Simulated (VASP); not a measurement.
# K2NaMoBr6 in VASP: a series of runs

Runs on K2NaMoBr6. Level: r2SCAN. Tasks: single point.

Everything below comes from runs of VASP 6.6.1. Logs are shortened: lines on timing, memory, paths and dates and some standing lists are left out, and cuts for length are marked.

### 1 The cell of the first run

Symmetry: Fm-3m, No. 225, cubic system. Conventional cell: a = 10.987 Å, b = 10.987 Å, c = 10.987 Å, α = 90.00°, β = 90.00°, γ = 90.00°. Within 5.1 Å of K (site symmetry -43m) lie 12 Br at 3.89 Å and 4 Na at 4.76 Å and 4 Mo at 4.76 Å. Na (site symmetry m-3m) has 6 Br at 2.89 Å within 3.8 Å. Within 3.4 Å of Mo (site symmetry m-3m) lie 6 Br at 2.61 Å. Br (site symmetry 4mm) has 1 Mo at 2.61 Å and 1 Na at 2.89 Å within 3.4 Å.

### 2 Single point, r2SCAN

Contents of POSCAR:

```
K2NaMoBr6
1.0
    0.0000000000      5.4936560000      5.4936560000
    5.4936560000      0.0000000000      5.4936560000
    5.4936560000      5.4936560000      0.0000000000
K Na Mo Br
2 1 1 6
Direct
    0.7500000000      0.7500000000      0.7500000000
    0.2500000000      0.2500000000      0.2500000000
    0.5000000000      0.5000000000      0.5000000000
    0.0000000000      0.0000000000      0.0000000000
    0.7627830000      0.2372170000      0.2372170000
    0.2372170000      0.2372170000      0.7627830000
    0.7627830000      0.7627830000      0.2372170000
    0.2372170000      0.7627830000      0.2372170000
    0.7627830000      0.2372170000      0.7627830000
    0.2372170000      0.7627830000      0.7627830000
```

Contents of INCAR.step1:

```
SYSTEM = K2NaMoBr6
PREC = Accurate ; ENCUT = 550
ISMEAR = -1 ; SIGMA = 0.1
LREAL = .FALSE. ; LASPH = .TRUE.
NELM = 120 ; NBANDS = 52
GGA = PE ; ALGO = Normal
EDIFF = 1E-5 ; LWAVE = .TRUE.
LCHARG = .FALSE. ; GGA_COMPAT = .FALSE.
```

Contents of INCAR.step2:

```
SYSTEM = K2NaMoBr6
PREC = Accurate ; ENCUT = 550
EDIFF = 1E-6 ; ISMEAR = -1
SIGMA = 0.1 ; LREAL = .FALSE.
LASPH = .TRUE. ; NELM = 120
ALGO = Normal ; ISIF = 2
LWAVE = .FALSE. ; LCHARG = .FALSE.
METAGGA = R2SCAN ; LMIXTAU = .TRUE.
NBANDS = 52 ; ISTART = 1
GGA_COMPAT = .FALSE.
```

Contents of KPOINTS:

```
regular mesh
0
G
  4 4 4
  0 0 0
```

Potentials or basis: VASP PAW PBE potentials, release 64 (K_sv, Na_pv, Mo_sv, Br).

Launch:

```sh
$ cat potpaw_PBE.64/K_sv/POTCAR potpaw_PBE.64/Na_pv/POTCAR potpaw_PBE.64/Mo_sv/POTCAR potpaw_PBE.64/Br/POTCAR > POTCAR
$ cp INCAR.step1 INCAR
$ mpirun -np 1 vasp_std > vasp.out
$ cp INCAR.step2 INCAR
$ mpirun -np 1 vasp_std > vasp.out
```

OUTCAR:

```text
SYSTEM = K2NaMoBr6
   PREC = Accurate
   ENCUT = 550
   EDIFF = 1E-6
   ISMEAR = -1
   LREAL = .FALSE.
   LASPH = .TRUE.
   NELM = 120
   ISIF = 2
   METAGGA = R2SCAN
   ISTART = 1

 ion  position               nearest neighbor table
   1  0.750  0.750  0.750-
   2  0.250  0.250  0.250-
   3  0.500  0.500  0.500-
   4  0.000  0.000  0.000-   5 2.61   6 2.61   7 2.61   8 2.61   9 2.61  10 2.61
   5  0.763  0.237  0.237-   4 2.61
   6  0.237  0.237  0.763-   4 2.61
   7  0.763  0.763  0.237-   4 2.61
   8  0.237  0.763  0.237-   4 2.61
   9  0.763  0.237  0.763-   4 2.61
  10  0.237  0.763  0.763-   4 2.61

  LATTYP: Found a face centered cubic cell.
 ALAT       =    10.9873120000

  Lattice vectors:

 A1 = (   0.0000000000,   5.4936560000,   5.4936560000)
 A2 = (   5.4936560000,   0.0000000000,   5.4936560000)
 A3 = (   5.4936560000,   5.4936560000,   0.0000000000)

Analysis of symmetry for initial positions (statically):
=====================================================================
 Subroutine PRICEL returns:
 Original cell was already a primitive cell.

 Routine SETGRP: Setting up the symmetry group for a
 face centered cubic supercell.

 Subroutine GETGRP returns: Found 48 space group operations
 (whereof 48 operations were pure point group operations)
 out of a pool of 48 trial point group operations.

The static configuration has the point symmetry O_h .

Analysis of symmetry for dynamics (positions and initial velocities):
=====================================================================
 Subroutine PRICEL returns:
 Original cell was already a primitive cell.

 Routine SETGRP: Setting up the symmetry group for a
 face centered cubic supercell.

 Subroutine GETGRP returns: Found 48 space group operations
 (whereof 48 operations were pure point group operations)
 out of a pool of 48 trial point group operations.

The dynamic configuration has the point symmetry O_h .

 Subroutine INISYM returns: Found 48 space group operations
 (whereof 48 operations are pure point group operations),
 and found     1 'primitive' translations

----------------------------------------------------------------------------------------

                                     Primitive cell

  volume of cell :     331.5999

  direct lattice vectors                    reciprocal lattice vectors
     0.000000000  5.493656000  5.493656000    -0.091014072  0.091014072  0.091014072
     5.493656000  0.000000000  5.493656000     0.091014072 -0.091014072  0.091014072
     5.493656000  5.493656000  0.000000000     0.091014072  0.091014072 -0.091014072

  length of vectors
     7.769202822  7.769202822  7.769202822     0.157640996  0.157640996  0.157640996

  position of ions in fractional coordinates (direct lattice)
     0.750000000  0.750000000  0.750000000
     0.250000000  0.250000000  0.250000000
     0.500000000  0.500000000  0.500000000
     0.000000000  0.000000000  0.000000000
     0.762783000  0.237217000  0.237217000
     0.237217000  0.237217000  0.762783000
     0.762783000  0.762783000  0.237217000
     0.237217000  0.762783000  0.237217000
     0.762783000  0.237217000  0.762783000
     0.237217000  0.762783000  0.762783000

  ion indices of the primitive-cell ions
   primitive index   ion index
                 1           1
                 2           2
                 3           3
                 4           4
                 5           5
                 6           6
                 7           7
                 8           8
                 9           9
                10          10

----------------------------------------------------------------------------------------

 KPOINTS: regular mesh

Automatic generation of k-mesh.
 Grid dimensions read from file:
 generate k-points for:    4    4    4

 Generating k-lattice:

  Cartesian coordinates                     Fractional coordinates (reciprocal lattice)
    -0.022753518  0.022753518  0.022753518     0.250000000  0.000000000  0.000000000
     0.022753518 -0.022753518  0.022753518     0.000000000  0.250000000  0.000000000
     0.022753518  0.022753518 -0.022753518     0.000000000  0.000000000  0.250000000

  Length of vectors
     0.039410249  0.039410249  0.039410249

  Shift w.r.t. Gamma in fractional coordinates (k-lattice)
     0.000000000  0.000000000  0.000000000

 Subroutine IBZKPT returns following result:
 ===========================================

 Found      8 irreducible k-points:

 Following reciprocal coordinates:
            Coordinates               Weight
  0.000000  0.000000  0.000000      1.000000
  0.250000  0.000000  0.000000      8.000000
  0.500000  0.000000  0.000000      4.000000
  0.250000  0.250000  0.000000      6.000000
  0.500000  0.250000  0.000000     24.000000
 -0.250000  0.250000  0.000000     12.000000
  0.500000  0.500000  0.000000      3.000000
 -0.250000  0.500000  0.250000      6.000000
   k-points           NKPTS =      8   k-points in BZ     NKDIM =      8   number of bands    NBANDS=     52
   number of dos      NEDOS =    301   number of ions     NIONS =     10
   total plane-waves  NPLWV = 216000
   dimension x,y,z NGX =    60 NGY =   60 NGZ =   60
   dimension x,y,z NGXF=   120 NGYF=  120 NGZF=  120
   ions per type =               2   1   1   6
   NGX,Y,Z   is equivalent  to a cutoff of  12.84, 12.84, 12.84 a.u.
   NGXF,Y,Z  is equivalent  to a cutoff of  25.68, 25.68, 25.68 a.u.
 SYSTEM =  K2NaMoBr6
   PREC   = accura    normal or accurate (medium, high low for compatibility)
   ISTART =      1    job   : 0-new  1-cont  2-samecut
   ICHARG =      0    charge: 1-file 2-atom 10-const
   ISPIN  =      1    spin polarized calculation?
   LNONCOLLINEAR =      F non collinear calculations
   LSORBIT =      F    spin-orbit coupling
   LASPH  =      T    aspherical Exc in radial PAW
   ENCUT  =  550.0 eV  40.42 Ry    6.36 a.u.  14.86 14.86 14.86*2*pi/ulx,y,z
   NELM   =    120;   NELMIN=  2; NELMDL=  0     # of ELM steps
   EDIFF  = 0.1E-05   stopping-criterion for ELM
   LREAL  =      F    real-space projection
[... 7 lines left out ...]
   TEBEG  =    0.0;   TEEND  =   0.0 temperature during run
   PSTRESS=    0.0 pullay stress
   NELECT =      81.0000    total number of electrons
   NUPDOWN=      -1.0000    fix difference up-down
   EMIN   =  10.00;   EMAX   =-10.00  energy-range for DOS
   EFERMI =   0.00;   METHOD = LEGACY
   ISMEAR =    -1;   SIGMA  =   0.10  broadening in eV -4-tet -1-fermi 0-gaus
   EFERMI_NEDOS =   21; number of points for ismear=-14 and -15
   IALGO  =     38    algorithm
   IMIX   =      4    mixing-type and parameters
     AMIX     =   0.40;   BMIX     =  1.00
     AMIX_MAG =   1.60;   BMIX_MAG =  1.00
  volume/ion in A,a.u.               =      33.16       223.77
  Fermi-wavevector in a.u.,A,eV,Ry     =   1.023368  1.933885 14.249130  1.047281
  Thomas-Fermi vector in A             =   2.157097
   LORBIT       =      0    0 simple, 1 ext, 2 COOP (PROOUT), +10 PAW based schemes
   METAGGA = R2SCAN    functional components
   LHFCALC =     F    Hartree Fock is set to
   AEXX    =    0.0000 exact exchange contribution
   IVDW    =     0    specifies the selected vdW correction
   LEPSILON=     F    determine dielectric tensor
   LRPA    =     F    only Hartree local field effects (RPA)
 non-spin polarized calculation
  energy-cutoff  :      550.00
  volume of cell :      331.60
 maximum number of plane-waves:      9756
   NGX = 29   NGY = 29   NGZ = 29

 number of electron      81.0000008 magnetization

 Free energy of the ion-electron system (eV)
  ---------------------------------------------------
  ext. energy  EPLUGINS =         0.00000000
  ---------------------------------------------------
  free energy    TOTEN  =      -134.01577045 eV

  energy without entropy =     -133.65446294  energy(sigma->0) =     -133.83511669

 E-fermi :   1.4114     XC(G=0):  -8.1104

 val. band max:        1.3969167570   @ k =  -0.2500   0.2500   0.0000
 cond. band min:       1.4153066465   @ k =  -0.2500   0.5000   0.2500
 fundamental gap:      0.0183898895
 Fermi energy:         1.4114434735

 k-point     1 :       0.0000    0.0000    0.0000
  band No.  band energies     occupation
      1     -62.1022      2.00000
      2     -35.4610      2.00000
      3     -35.4610      2.00000
      4     -35.4610      2.00000
      5     -30.8708      2.00000
      6     -30.8705      2.00000
[... 44 lines left out ...]
     51       6.3629      0.00000
     52       6.3629      0.00000

 k-point     2 :       0.2500    0.0000    0.0000
  band No.  band energies     occupation
      1     -62.1022      2.00000
      2     -35.4610      2.00000
      3     -35.4610      2.00000
      4     -35.4610      2.00000
      5     -30.8707      2.00000
      6     -30.8705      2.00000
[... 44 lines left out ...]
     51       6.8946      0.00000
     52       6.8946      0.00000

 k-point     3 :       0.5000    0.0000    0.0000
  band No.  band energies     occupation
      1     -62.1022      2.00000
      2     -35.4610      2.00000
      3     -35.4610      2.00000
      4     -35.4610      2.00000
      5     -30.8706      2.00000
      6     -30.8706      2.00000
[... 44 lines left out ...]
     51       7.1015      0.00000
     52       7.1015      0.00000

 k-point     4 :       0.2500    0.2500    0.0000
  band No.  band energies     occupation
      1     -62.1022      2.00000
      2     -35.4610      2.00000
      3     -35.4610      2.00000
      4     -35.4610      2.00000
      5     -30.8707      2.00000
      6     -30.8705      2.00000
[... 44 lines left out ...]
     51       6.8146      0.00000
     52       7.0344      0.00000

 k-point     5 :       0.5000    0.2500    0.0000
  band No.  band energies     occupation
      1     -62.1022      2.00000
      2     -35.4610      2.00000
      3     -35.4610      2.00000
      4     -35.4610      2.00000
      5     -30.8707      2.00000
      6     -30.8706      2.00000
[... 44 lines left out ...]
     51       7.2699      0.00000
     52       7.4733      0.00000

 k-point     6 :      -0.2500    0.2500    0.0000
  band No.  band energies     occupation
      1     -62.1022      2.00000
      2     -35.4610      2.00000
      3     -35.4610      2.00000
      4     -35.4610      2.00000
      5     -30.8707      2.00000
      6     -30.8706      2.00000
[... 44 lines left out ...]
     51       7.0991      0.00000
     52       7.6641      0.00000

 k-point     7 :       0.5000    0.5000    0.0000
  band No.  band energies     occupation
      1     -62.1022      2.00000
      2     -35.4610      2.00000
      3     -35.4610      2.00000
      4     -35.4610      2.00000
      5     -30.8707      2.00000
      6     -30.8706      2.00000
[... 44 lines left out ...]
     51       7.4678      0.00000
     52       7.4924      0.00000

 k-point     8 :      -0.2500    0.5000    0.2500
  band No.  band energies     occupation
      1     -62.1022      2.00000
      2     -35.4610      2.00000
      3     -35.4610      2.00000
      4     -35.4610      2.00000
      5     -30.8706      2.00000
      6     -30.8706      2.00000
[... 44 lines left out ...]
     51       7.6134      0.00000
     52       7.6159      0.00000

------------------------ aborting loop because EDIFF is reached ----------------------------------------

  FORCE on cell =-STRESS in cart. coord.  units (eV):
  Direction    XX          YY          ZZ          XY          YZ          ZX
  --------------------------------------------------------------------------------------
  -------------------------------------------------------------------------------------
  Total       -2.8608191     -2.8608191     -2.8608191     -0.0000000     -0.0000000      0.0000000
  in kB      -13.8224999    -13.8224999    -13.8224999     -0.0000000     -0.0000000      0.0000000
  external PRESSURE =     -13.8224999 kB  Pullay stress =       0.0000000 kB

 VOLUME and BASIS-vectors are now :
 -----------------------------------------------------------------------------
  energy-cutoff  :      550.00
  volume of cell :      331.60
      direct lattice vectors                 reciprocal lattice vectors
     0.000000000  5.493656000  5.493656000    -0.091014072  0.091014072  0.091014072
     5.493656000  0.000000000  5.493656000     0.091014072 -0.091014072  0.091014072
     5.493656000  5.493656000  0.000000000     0.091014072  0.091014072 -0.091014072

 POSITION                                       TOTAL-FORCE (eV/Angst)
 -----------------------------------------------------------------------------------
      8.24048      8.24048      8.24048        -0.000000     -0.000000     -0.000000
      2.74683      2.74683      2.74683        -0.000000     -0.000000      0.000000
      5.49366      5.49366      5.49366        -0.000000     -0.000000      0.000000
      0.00000      0.00000      0.00000        -0.000000     -0.000000      0.000000
      2.60638      5.49366      5.49366        -0.197512     -0.000000      0.000000
      5.49366      5.49366      2.60638        -0.000000     -0.000000     -0.197512
      5.49366      5.49366      8.38093        -0.000000     -0.000000      0.197512
      5.49366      2.60638      5.49366        -0.000000     -0.197512      0.000000
      5.49366      8.38093      5.49366        -0.000000      0.197512      0.000000
      8.38093      5.49366      5.49366         0.197512     -0.000000      0.000000
 -----------------------------------------------------------------------------------
    total drift:                               -0.000000     -0.000000     -0.000000

  FREE ENERGIE OF THE ION-ELECTRON SYSTEM (eV)
  ---------------------------------------------------
  free  energy   TOTEN  =      -134.0157704493 eV

  energy  without entropy=     -133.6544629384  energy(sigma->0) =     -133.83511669
```

It took 7.2 min on 1 thread of Intel Xeon 6975P-C (Granite Rapids), shared host; peak memory 0.62 GiB.

What came out:

| Quantity | Value |
| --- | --- |
| Free energy | -134.0158 eV |
| Pressure | -1.4 GPa |
| Largest force | 0.198 eV/Å |
| Band gap on the k mesh | zero (an odd number of electrons rules out a gap without spin polarisation) |

Forces in eV/Å, atoms in the order of the input:
```
K    0.000  0.000  0.000
K    0.000  0.000  0.000
Na   0.000  0.000  0.000
Mo   0.000  0.000  0.000
Br  -0.198  0.000  0.000
Br   0.000  0.000 -0.198
Br   0.000  0.000  0.198
Br   0.000 -0.198  0.000
Br   0.000  0.198  0.000
Br   0.198  0.000  0.000
```

Levels at points of the mesh, in eV from the Fermi level:
```
           k point  band 36  band 37  band 38  band 39  band 40  band 41  band 42  band 43  band 44  band 45
(0.00, 0.00, 0.00)    -2.66    -2.26    -2.26    -2.26    -0.17    -0.17    -0.17     2.38     2.38     2.54
(0.50, 0.00, 0.00)    -2.69    -2.66    -2.66    -2.52    -0.09     0.01     0.01     2.10     2.10     4.08
(0.50, 0.50, 0.00)    -3.00    -2.79    -2.79    -2.27    -0.19     0.19     0.19     1.41     2.37     4.55
```

Caveat: the PAW data sets were made with another functional, which shifts forces and pressure a little; an odd number of electrons without spin polarisation forces a metal; a magnetic or distorted state may lie lower.

[end of part 1 of 2]
